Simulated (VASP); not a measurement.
# TiHg (P4/mmm) in VASP: further runs, part 2 of 2

VASP 6.6.1. Earlier steps stand in the parts before.

### Step 3. Single point, r2SCAN (strain -0.080 along x and y, +0.080 along z)

POSCAR

```
TiHg
1.0
    2.7682800000      0.0000000000      0.0000000000
    0.0000000000      2.7682800000      0.0000000000
    0.0000000000      0.0000000000      4.3642800000
Ti Hg
1 1
Direct
    0.5000000000      0.5000000000      0.5000000000
    0.0000000000      0.0000000000      0.0000000000
```

INCAR.step1

```
SYSTEM = TiHg
PREC = Accurate
ENCUT = 520
ISMEAR = 0
SIGMA = 0.15
LREAL = .False.
LASPH = .True.
NELM = 80
NBANDS = 19
GGA = PE
ALGO = Normal
EDIFF = 1E-4
LWAVE = .True.
LCHARG = .False.
```

INCAR.step2

```
SYSTEM = TiHg
PREC = Accurate
ENCUT = 520
EDIFF = 1E-6
ISMEAR = 0
SIGMA = 0.15
LREAL = .False.
LASPH = .True.
NELM = 80
ALGO = Normal
ISIF = 2
LWAVE = .False.
LCHARG = .False.
METAGGA = R2SCAN
LMIXTAU = .True.
NBANDS = 19
ISTART = 1
```

KPOINTS

```
Automatic mesh
0
Gamma
  16 16 12
  0 0 0
```

Potentials or basis: VASP PAW PBE potentials, release 64 (Ti_sv, Hg).

The run is started by

```bash
> cat potpaw_PBE.64/Ti_sv/POTCAR potpaw_PBE.64/Hg/POTCAR > POTCAR
> cp INCAR.step1 INCAR
> mpirun -np 1 vasp_std > vasp.out
> cp INCAR.step2 INCAR
> mpirun -np 1 vasp_std > vasp.out
```

OUTCAR:

```text
SYSTEM = TiHg
   PREC = Accurate
   ENCUT = 520
   EDIFF = 1E-6
   ISMEAR = 0
   LREAL = .False.
   LASPH = .True.
   NELM = 80
   ISIF = 2
   METAGGA = R2SCAN
   ISTART = 1

 ion  position               nearest neighbor table
   1  0.500  0.500  0.500-   2 2.93   2 2.93   2 2.93   2 2.93   2 2.93   2 2.93   2 2.93   2 2.93

   2  0.000  0.000  0.000-   1 2.93   1 2.93   1 2.93   1 2.93   1 2.93   1 2.93   1 2.93   1 2.93

  LATTYP: Found a simple tetragonal cell.
 ALAT       =     2.7682800000
 C/A-ratio  =     1.5765312757

  Lattice vectors:

 A1 = (   2.7682800000,   0.0000000000,   0.0000000000)
[... 192 lines left out ...]
      6      -2.6762      2.00000
[... 505 lines left out ...]
      6      -1.6701      2.00000
[... 11 lines left out ...]
     18      16.5847      0.00000
     19      17.2955      0.00000

 [... further k-points ...]
[... 5 lines left out ...]
  --------------------------------------------------------------------------------------
  -------------------------------------------------------------------------------------
  Total        4.0856447      4.0856447      1.3729868      0.0000000      0.0000000      0.0000000
  in kB      195.7215043    195.7215043     65.7724945      0.0000000      0.0000000      0.0000000
  external PRESSURE =     152.4051677 kB  Pullay stress =       0.0000000 kB

 VOLUME and BASIS-vectors are now :
 -----------------------------------------------------------------------------
  energy-cutoff  :      520.00
  volume of cell :       33.45
      direct lattice vectors                 reciprocal lattice vectors
     2.768280000  0.000000000  0.000000000     0.361235135  0.000000000  0.000000000
     0.000000000  2.768280000  0.000000000     0.000000000  0.361235135  0.000000000
     0.000000000  0.000000000  4.364280000     0.000000000  0.000000000  0.229132870

 POSITION                                       TOTAL-FORCE (eV/Angst)
 -----------------------------------------------------------------------------------
      1.38414      1.38414      2.18214         0.000000      0.000000      0.000000
      0.00000      0.00000      0.00000         0.000000      0.000000      0.000000
 -----------------------------------------------------------------------------------
    total drift:                                0.000000      0.000000     -0.000000

  FREE ENERGIE OF THE ION-ELECTRON SYSTEM (eV)
  ---------------------------------------------------
  free  energy   TOTEN  =       -62.1636298067 eV

  energy  without entropy=      -62.1404141894  energy(sigma->0) =      -62.15202200
```

OSZICAR.step1:

```text
N       E                     dE             d eps       ncg     rms          rms(c)
DAV:   1     0.239431786760E+03    0.23943E+03   -0.13094E+04 12034   0.149E+03
DAV:   2     0.742784319073E+01   -0.23200E+03   -0.22547E+03 12144   0.403E+02
DAV:   3    -0.833233222223E+01   -0.15760E+02   -0.15519E+02 20034   0.983E+01
DAV:   4    -0.877791944516E+01   -0.44559E+00   -0.44262E+00 13783   0.137E+01
DAV:   5    -0.878704567786E+01   -0.91262E-02   -0.91237E-02 13927   0.179E+00    0.117E+01
DAV:   6    -0.783764347422E+01    0.94940E+00   -0.22355E+00 12885   0.168E+01    0.577E+00
DAV:   7    -0.774851596725E+01    0.89128E-01   -0.37228E-01 13143   0.486E+00    0.375E+00
DAV:   8    -0.773920800608E+01    0.93080E-02   -0.75755E-02 14305   0.270E+00    0.113E+00
DAV:   9    -0.773689983230E+01    0.23082E-02   -0.17253E-02 13499   0.137E+00    0.165E-01
DAV:  10    -0.773700028746E+01   -0.10046E-03   -0.83646E-04 13901   0.264E-01    0.889E-02
DAV:  11    -0.773701851518E+01   -0.18228E-04   -0.15379E-04  9548   0.126E-01
   1 F= -.77370185E+01 E0= -.77241071E+01  d E =-.258228E-01
```

Run time: 11 min. Hardware: 1 thread of Oxide Virtual Turin-like, shared host; peak memory 0.3 GiB.

Results:

* Free energy: -62.1636 eV
* Pressure: 15.2 GPa
* Band gap on the k mesh: zero (bands 12 and 13 overlap by 1.75 eV)

Stress tensor (GPa, compression positive):
```
19.57  0.00  0.00
 0.00 19.57  0.00
 0.00  0.00  6.58
```

Caveat: the cell differs from its parent crystal (strain -0.080 along x and y, +0.080 along z); the cell stands under pressure; the PAW data sets were made with another functional, which shifts forces and pressure a little; spin-orbit coupling is left out, which moves the levels of the heavy elements.

### Step 4. Single point, r2SCAN (strain +0.000 along x and y, -0.080 along z)

POSCAR

```
TiHg
1.0
    3.0090000000      0.0000000000      0.0000000000
    0.0000000000      3.0090000000      0.0000000000
    0.0000000000      0.0000000000      3.7177200000
Ti Hg
1 1
Direct
    0.5000000000      0.5000000000      0.5000000000
    0.0000000000      0.0000000000      0.0000000000
```

INCAR.step1

```
SYSTEM = TiHg
ALGO     = Normal         ! electronic algorithm
EDIFF    = 1E-4           ! SCF threshold, eV
ENCUT    = 520            ! plane-wave cutoff, eV
GGA      = PE             ! functional
ISMEAR   = 0              ! smearing method
LASPH    = .TRUE.         ! aspherical terms in the spheres
LCHARG   = .FALSE.        ! write CHGCAR
LREAL    = .FALSE.        ! projectors in reciprocal space
LWAVE    = .TRUE.         ! write WAVECAR
NBANDS   = 19             ! bands
NELM     = 80             ! most SCF steps
PREC     = Accurate       ! precision mode
SIGMA    = 0.15           ! smearing width, eV
```

INCAR.step2

```
SYSTEM = TiHg
ALGO     = Normal         ! electronic algorithm
EDIFF    = 1E-6           ! SCF threshold, eV
ENCUT    = 520            ! plane-wave cutoff, eV
ISIF     = 2              ! what is computed and relaxed
ISMEAR   = 0              ! smearing method
ISTART   = 1            
LASPH    = .TRUE.         ! aspherical terms in the spheres
LCHARG   = .FALSE.        ! write CHGCAR
LMIXTAU  = .TRUE.       
LREAL    = .FALSE.        ! projectors in reciprocal space
LWAVE    = .FALSE.        ! write WAVECAR
METAGGA  = R2SCAN         ! meta-GGA
NBANDS   = 19             ! bands
NELM     = 80             ! most SCF steps
PREC     = Accurate       ! precision mode
SIGMA    = 0.15           ! smearing width, eV
```

KPOINTS

```
k-points
0
G
  16 16 12
  0 0 0
```

The run is started by

```bash
> cat potpaw_PBE.64/Ti_sv/POTCAR potpaw_PBE.64/Hg/POTCAR > POTCAR
> cp INCAR.step1 INCAR
> mpirun -np 1 vasp_std > vasp.out
> cp INCAR.step2 INCAR
> mpirun -np 1 vasp_std > vasp.out
```

It took 13 min on 1 thread of Oxide Virtual Turin-like, shared host; peak memory 0.29 GiB.

The run converged. Its results:

| Property | Result |
| --- | --- |
| Free energy | -62.2492 eV |
| Pressure | 14.4 GPa |
| Band gap on the k mesh | zero (bands 12 and 13 overlap by 1.31 eV) |

Stress tensor (GPa, compression positive):
```
12.83  0.00  0.00
 0.00 12.83  0.00
 0.00  0.00 17.41
```

Levels at points of the mesh, in eV from the Fermi level:
| k point | band 8 | band 9 | band 10 | band 11 | band 12 | band 13 | band 14 | band 15 | band 16 | band 17 |
| --- | --- | --- | --- | --- | --- | --- | --- | --- | --- | --- |
| (0.00, 0.00, 0.00) | -7.71 | -7.71 | -7.25 | -0.44 | 0.03 | 2.26 | 2.26 | 2.51 | 2.84 | 8.62 |
| (0.50, 0.00, 0.00) | -7.94 | -7.49 | -4.41 | -4.13 | -0.84 | -0.52 | 1.26 | 1.93 | 3.84 | 10.18 |
| (0.50, 0.50, 0.00) | -8.44 | -6.44 | -2.67 | -0.27 | -0.27 | 1.48 | 1.63 | 1.63 | 3.32 | 5.21 |
| (0.00, 0.00, 0.50) | -7.69 | -7.20 | -6.61 | -5.11 | -0.92 | 1.13 | 1.13 | 1.51 | 2.71 | 13.13 |
| (0.50, 0.00, 0.50) | -7.77 | -7.32 | -4.10 | -1.90 | -1.13 | -0.09 | 2.08 | 2.24 | 2.44 | 4.53 |
| (0.50, 0.50, 0.50) | -7.20 | -6.43 | -2.40 | -2.20 | -2.20 | 1.23 | 2.18 | 3.33 | 6.78 | 6.78 |

Caveat: the cell differs from its parent crystal (strain +0.000 along x and y, -0.080 along z); the cell stands under pressure; the PAW data sets were made with another functional, which shifts forces and pressure a little; spin-orbit coupling is left out, which moves the levels of the heavy elements.

### Step 5. The runs side by side

```tsv
cell	gap on the mesh (eV)	pressure (GPa)
a = 2.768, b = 2.768, c = 4.203 Å, 2 atoms	none	22.5
a = 2.768, b = 2.768, c = 4.364 Å, 2 atoms	none	15.2
a = 3.009, b = 3.009, c = 3.718 Å, 2 atoms	none	14.4
```

Alike in all rows: task single point; level r2SCAN; potentials or basis VASP PAW PBE potentials, release 64 (Ti_sv, Hg); no spin polarisation; k mesh 16 × 16 × 12; cutoff (eV) 520; smearing gaussian 0.15 eV.

Caveats: the cell stands under pressure; the PAW data sets were made with another functional, which shifts forces and pressure a little; spin-orbit coupling is left out, which moves the levels of the heavy elements.

Absolute energies hang on the potentials; compare differences alone.
